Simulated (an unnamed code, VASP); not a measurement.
# Ag4W11 in two plane-wave programs, part 2 of 2

One calculation is typed for both programs; each brings its own data sets and cutoff. How far apart do they land?  The cell is taken from a series of runs on this material, whose earlier steps may have relaxed or scaled it; both programs get it as it stands.

VASP 6.6.1 and the unnamed code.

So far: Set-up; VASP: single point, PBE.

## (3) the unnamed code: single point, PBE

Level of this step: the unnamed code beside VASP: Kohn-Sham DFT, plane waves, PBE (unnamed code).

The unnamed code runs on its default PAW (the set named soft_2) files.

The same cell, functional, mesh and smearing now go to the unnamed code, which takes its cutoff from its data sets.

input.yaml reads:

```yaml
crystal:
  lattice:
    - [-4.00137081, 4.00137081, 4.00137081]
    - [4.00137081, -4.00137081, 4.00137081]
    - [4.00137081, 4.00137081, -4.00137081]
  atoms:
    - { symbol: W, position: [0.49969343, 0.75001585, 0.24906063] }
    - { symbol: W, position: [0.49992467, 0.24997652, 0.74904452] }
    - { symbol: W, position: [0.99951553, 0.74956501, 0.74892133] }
    - { symbol: W, position: [0.252582, 0.99056437, 0.2432252] }
    - { symbol: W, position: [0.74678082, 0.50941511, 0.25486547] }
    - { symbol: W, position: [0.74627134, 0.99066258, 0.73709682] }
    - { symbol: W, position: [0.25355251, 0.50935968, 0.76149959] }
    - { symbol: W, position: [0.25326196, 0.24477218, 0.99053087] }
    - { symbol: W, position: [0.74612614, 0.7380002, 0.99052658] }
    - { symbol: W, position: [0.74660361, 0.25509053, 0.50808319] }
    - { symbol: W, position: [0.25338647, 0.76208808, 0.50804881] }
    - { symbol: Ag, position: [0.4681867, 0.48362886, 0.48342822] }
    - { symbol: Ag, position: [0.00056244, 0.01590727, 0.48437641] }
    - { symbol: Ag, position: [0.99952406, 0.48399625, 0.01465007] }
    - { symbol: Ag, position: [0.53135846, 0.01645035, 0.01525629] }
hamiltonian:
  xc: pbe
  pseudopotentials: { kind: paw }
kpoints:
  mp_grid: { grid: [3, 3, 3] }
scf:
  occupations: { method: methfessel_paxton, width: 0.15 }
  n_extra_bands: 7
output:
  forces: true
  eigenvalues: true
  write_density: true
  write_potential: true
  elf: true
  volumetric_format: npy
```

Started as:

```console
$ dft run input.yaml --threads 4 --pin off --max-ram 9216MiB --backend cpu --events-out ev --progress --plain --runs-dir out
```

Numbers of over 12 decimals in the logs are rounded to 6 here.

The program printed:

```text
scf.n_extra_bands = 7 over 115 filled bands (N_el = 230.0): the run solves 122 bands
Engine: dft, aarch64-unknown-linux-gnu
Pseudopotentials: kind: paw
Pseudopotential: W, paw, valence charge 14, recommended cutoff 420 eV (normal), W.paw
Pseudopotential: Ag, paw, valence charge 19, recommended cutoff 420 eV (normal), Ag.paw
Functional definition: PBE
  parameter kappa = 0.804
  parameter beta = 0.066725
  exchange = pbe_x(kappa = kappa, mu = beta*pi^2/3)
  correlation = pbe_c(beta = beta)
Crystal: 15 atoms, lattice volume = 256.263 Å³
Basis set: ecut = 420 eV, 5017 PW (Γ), exchange–correlation on 96×96×96 points (8 copies of the dense FFT grid, shifted against one another)
Bands: 122, of which v1, the nominal top of the filled ones, is band 115 counted from 1 (114 counted from 0)
Symmetry: 1 space group operations
Space group: P1 (ITA 1), of the structure as read, at distance tolerance 6.4e-5 Å
k-points: 14 of 27 (time reversal used)
Non-local potential: W, projectors of the file, l = 0: 3, l = 1: 2, l = 2: 2, l = 3: 1
Non-local potential: Ag, projectors of the file, l = 0: 3, l = 1: 2, l = 2: 2, l = 3: 1
PAW form: soft (Blöchl's): semilocal exchange-correlation on the pseudo side does not see the compensation charge
PAW one-centre angular grid: W, 590 points (default); XC on 64 Gauss nodes
PAW one-centre angular grid: Ag, 590 points (default); XC on 64 Gauss nodes
Initial density: superposition of atomic densities (neutral atoms: chi_scale 0, normalization atom), corrected by the library's trained network
Initial wavefunctions: pseudopotential atomic-orbital guess
Functional: x = pbe(κ = 0.804, μ = 0.219515), c = pbe(β = 0.066725)
SCF iter   1: F=—  HF=-144584.693805 eV  |F-HF|=—  |Δ(HF+E_count)|=         —  Δρ=6.99e-3  dr2=1.99e-1  ethr=1.77e-3  ⟨swp⟩=5.0  Hψ=5849  notcnv=0
preconditioner: auto → Kerker (q_TF=auto, 2.680 Å⁻¹)  [metal: Δε(μ)=0.033 eV  Ē_g=4.364 eV  σ=0.150 eV  W_gap=0.18  n_scr=78 (ndim 8)  ℏωp=24.3 eV  f_vac=0.007  D(μ)=9.19/eV (n_scr^D=78)]
SCF iter   2: F=—  HF=-144584.673742 eV  |F-HF|=—  |Δ(HF+E_count)|=   2.01e-2  S|Δr|=    0.00e0  Δρ=3.33e-3  dr2=1.95e-2  ethr=8.65e-5  ⟨swp⟩=1.9  Hψ=2310  notcnv=0
SCF iter   3: F=—  HF=-144584.672238 eV  |F-HF|=—  |Δ(HF+E_count)|=   1.50e-3  S|Δr|=    0.00e0  Δρ=1.42e-3  dr2=4.66e-3  ethr=8.46e-6  ⟨swp⟩=2.2  Hψ=2303  notcnv=0
SCF iter   4: F=—  HF=-144584.671842 eV  |F-HF|=—  |Δ(HF+E_count)|=   3.96e-4  S|Δr|=    0.00e0  Δρ=2.29e-4  dr2=2.14e-4  ethr=2.02e-6  ⟨swp⟩=2.0  Hψ=2488  notcnv=0
SCF iter   5: F=—  HF=-144584.671828 eV  |F-HF|=—  |Δ(HF+E_count)|=   1.39e-5  S|Δr|=    0.00e0  Δρ=1.42e-4  dr2=1.21e-4  ethr=9.33e-8  ⟨swp⟩=2.0  Hψ=2497  notcnv=0
SCF iter   6: F=—  HF=-144584.671793 eV  |F-HF|=—  |Δ(HF+E_count)|=   3.45e-5  S|Δr|=    0.00e0  Δρ=3.71e-5  dr2=5.87e-6  ethr=5.24e-8  ⟨swp⟩=2.0  Hψ=2177  notcnv=0
SCF iter   7: F=—  HF=-144584.671384 eV  |F-HF|=—  |Δ(HF+E_count)|=   4.09e-4  S|Δr|=    0.00e0  Δρ=1.55e-5  dr2=1.75e-6  ethr=2.55e-9  ⟨swp⟩=2.0  Hψ=2485  notcnv=0
SCF iter   8: F=—  HF=-144584.671384 eV  |F-HF|=—  |Δ(HF+E_count)|=   8.24e-8  S|Δr|=    0.00e0  Δρ=1.33e-5  dr2=1.23e-6  ethr=7.59e-10  ⟨swp⟩=2.0  Hψ=2483  notcnv=0
SCF iter   9: F=—  HF=-144584.671384 eV  |F-HF|=—  |Δ(HF+E_count)|=   5.77e-8  S|Δr|=    0.00e0  Δρ=4.01e-6  dr2=1.08e-7  ethr=5.34e-10  ⟨swp⟩=2.0  Hψ=2188  notcnv=0
SCF iter  10: F=-144584.671384 eV  HF=-144584.671384 eV  |F-HF|=2.09e-8  |Δ(HF+E_count)|=   1.47e-8  S|Δr|=    0.00e0  Δρ=2.79e-6  dr2=2.70e-8  ethr=4.35e-11  ⟨swp⟩=10.1  Hψ=12182  notcnv=0
SCF 1 converged in 10 iterations: F = -144584.671384 eV  dr2 = 2.70e-8
  greatest PAW one-centre occupation: 1.001 electrons in one spin orbital (limit 2), on the Ag atom at site 12 (counted from 0), in its partial waves of l = 0
SCF converged after 10 iterations
Stability not checked: this state was not tested for a lower state beside it, because cold or Methfessel-Paxton smearing, or corrected tetrahedra, fill the levels in a way that the test cannot read (fill_not_monotonic; see scf.lower_state_search)
Free energy (F): -144584.671384 eV
Harris-Foulkes:  -144584.671384 eV  (|F-HF|=2.09e-8)
Internal energy: -144584.673750 eV  (E = F + TS)
E sigma→0 (E₀):  -144584.671976 eV
Entropy (-TS):   0.002366 eV (0.158 meV/atom)
Fermi energy:    19.702399 eV
--- Per-component energies (eV) ---
  E_band       = -2100.727729
  E_kinetic    = 7034.500526
  E_local      = -17371.730612  (includes V_loc(G=0)·N_el)
  E_nonlocal   = 320.321163
  E_hartree    = 7236.292135
  E_xc         = -3669.435178
  E_vxc        = -3558.753200  (∫ρ·V_xc dr)
  E_paw        = -109781.452903  (= ΣΔE_a)
  E_vpaw       = -2997.662201  (= ΣTr[D̂ρ^β])
  E_aug_tail   = 0.000494  (compensation charges beyond the density's cutoff)
  E_ewald      = -28353.169375
  E_smearing   = 0.002366  (= −TS)
  E_closure    = 0.000000  (closes the sum)
  Σ components = -144584.671384   (vs F -144584.671384, Δ=0.00e0)
--- Forces (eV/Å), atoms counted from 1 ---
  atom   1  W      0.00893640     0.02446667    -0.00176803
  atom   2  W      0.00559041     0.01317859    -0.00528396
  atom   3  W      0.01584457     0.01187240     0.00983165
  atom   4  W      0.03906703    -0.06814027     0.01287325
  atom   5  W     -0.03947750     0.07159473    -0.02183819
  atom   6  W      0.02990420     0.06820944     0.01581216
  atom   7  W     -0.03128055    -0.07267185    -0.02616770
  atom   8  W      0.02418731    -0.00185140    -0.07929168
  atom   9  W      0.02550505     0.01559456     0.08447405
  atom  10  W     -0.02854715    -0.01526788     0.07519220
  atom  11  W     -0.03236788    -0.00366647    -0.07392709
  atom  12  Ag    -0.00509352    -0.01433029     0.03043035
  atom  13  Ag    -0.00247166    -0.03708690    -0.01403140
  atom  14  Ag     0.00209645     0.00638249     0.00644111
  atom  15  Ag    -0.01189047     0.00171514    -0.01274478
  max |Σ_I F_I| component: 2.67e-6 eV/Å
--- Band table (eV; the first three rows and the last of 14) ---
  k-point 0: bands = [... 111 lower, 19.3917, 19.6748, 19.6770, 19.7501, 20.3530, 20.4190, 20.4227, 20.4344, ... 3 higher]
  k-point 1: bands = [... 111 lower, 18.9169, 19.1733, 19.1778, 19.8172, 20.0654, 20.1396, 20.4205, 20.4321, ... 3 higher]
  k-point 2: bands = [... 111 lower, 18.9195, 19.1726, 19.1765, 19.8233, 20.0647, 20.1432, 20.4173, 20.4231, ... 3 higher]
  k-point 13: bands = [... 111 lower, 19.2939, 19.4703, 19.4755, 19.7775, 19.7845, 20.0326, 20.0817, 20.0839, ... 3 higher]
```

It took 17 s on 4 threads of Arm Neoverse V2, shared host; peak memory 1.1 GiB.

## (4) Differences

Known differences besides the PAW data sets themselves: the data sets hold 230 valence electrons in the unnamed code (default PAW (the set named soft_2) files) and 110 in VASP; the cutoff is 420 eV in the unnamed code and 400 eV in VASP. Total energies have different zeros and are not compared.

At this near-relaxed geometry the largest component of a force difference is 74 meV/Å.

## (5) Looking for the cause

The difference is large enough to ask for its cause, so further runs change the set-up of one program at a time, as the table lists.

```
                                                                run  r.m.s. force difference (meV/Å)
                                                           as above                               38
VASP with the data sets W_sv_GW and Ag_sv_GW and a cutoff of 570 eV                              1.4
```

## (6) What came out

| Item | Value |
| --- | --- |
| r.m.s. force difference (single point, PBE) | 38 meV/Å |

In words: The r.m.s. force difference is 38 meV/Å (single point, PBE), beyond the 12 meV/Å picked in this series as the mark of a large difference. For single point, PBE: with VASP with the data sets W_sv_GW and Ag_sv_GW and a cutoff of 570 eV the r.m.s. force difference shrinks in size, from 38 to 1.4 meV/Å. Differences of this kind measure data sets and numerical settings, not the functional's error against experiment.

[Lines on the potential files, build, host, timing and source positions are cut from VASP's logs without a mark.]

[Logs are printed without paths, hosts, clocks, repeated set-up lines and the standing remarks that a program may print on its own settings, such as how far it seeks lower states.]

[Hosts, paths, dates, database ids (printed as entryN), source tags and the programs' standing remarks are cut or masked in the printed files.]
